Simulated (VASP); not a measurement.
# LaBi: pressure against volume scale, fitted and tested on a withheld row

System: LaBi, 1 La and 1 Bi in the cell, space group Fm-3m. From the study “LaBi with r2SCAN + rVV10: from relaxation to properties”.

Method: r2SCAN with rVV10; plane waves and PAW (La, Bi_d) (VASP 6.6.1). Settings shared by all rows: PAW datasets (La, Bi_d), PAW release PBE 64, 6×6×6 k-mesh, ENCUT 400 eV, ISMEAR 1, SIGMA 0.2 eV. The k-sampling is coarse for a metal, so the Fermi level, pressures and the shape of the cell carry errors. No search among competing phases was made, and a listed structure need not be the one stable at ambient conditions. All values are for a static lattice at zero temperature.

The table, with one value held back:

```
volume scale  pressure (GPa)
        0.94           3.721
        0.96           2.375
        0.98           1.111
           1          -0.016
        1.02               ?
        1.04          -1.922
        1.06          -2.740
```

What pressure should the row at volume scale = 1.02 hold? Fit a suitable law to the other rows.

**Law.** The bulk modulus is B = −dP/d ln V, and it changes with volume, so the pressure is fitted as a parabola in u = ln(V/1). In symbols, P = c0 + c1 u + c2 u², with pressure in GPa.

**Fit.** Least squares on 6 rows gives c0 = -0.0082441, c1 = -53.4006 and c2 = 112.722.

| volume scale | u | computed | fit | computed − fit |
| --- | --- | --- | --- | --- |
| 0.94 | -0.061875 | 3.721 | 3.7275 | -0.0065 |
| 0.96 | -0.040822 | 2.375 | 2.3595 | 0.0155 |
| 0.98 | -0.020203 | 1.111 | 1.1166 | -0.0056 |
| 1 | 0 | -0.016 | -0.0082 | -0.0078 |
| 1.04 | 0.039221 | -1.922 | -1.9293 | 0.0073 |
| 1.06 | 0.058269 | -2.740 | -2.7371 | -0.0029 |

At V = 1, where u = 0, the slope gives B = −dP/d ln V = 53.4 GPa. The fit crosses zero pressure at u = -1.5e-4, V = 0.9998.

**Prediction.** At volume scale = 1.02, u = 0.019803, so the law predicts -1.0215 GPa. The computed value is -1.020 GPa, 0.0015 above the prediction (0.1 % of it). The row lies between fitted rows, so this is an interpolation. The miss is smaller than the rms residual of the fit, 0.0085.

Wall times in the study that this comes from, which may hold more runs than are used here (VASP, SCF, r2SCAN+rVV10, LaBi, 2 atoms, k-mesh 6×6×6, cutoff 400 eV): 7 runs, 71 s to 1.8 min each, on 2 MPI ranks of AMD EPYC 7R43 (Zen 3), shared host.

[Lines on the potential files, build, host, timing and source positions are cut from VASP's logs without a mark.]

[Logs are printed without paths, hosts, clocks, repeated set-up lines and the standing remarks that a program may print on its own settings, such as how far it seeks lower states.]

[Hosts, paths, dates, database ids (printed as entryN), source tags and the programs' standing remarks are cut or masked in the printed files.]

[A measured line is paired with the nearest computed mode of its activity, which favours agreement.]

[In band tables of VASP the shares of atoms and orbitals are scaled to a sum of 1 inside the atoms' spheres.]
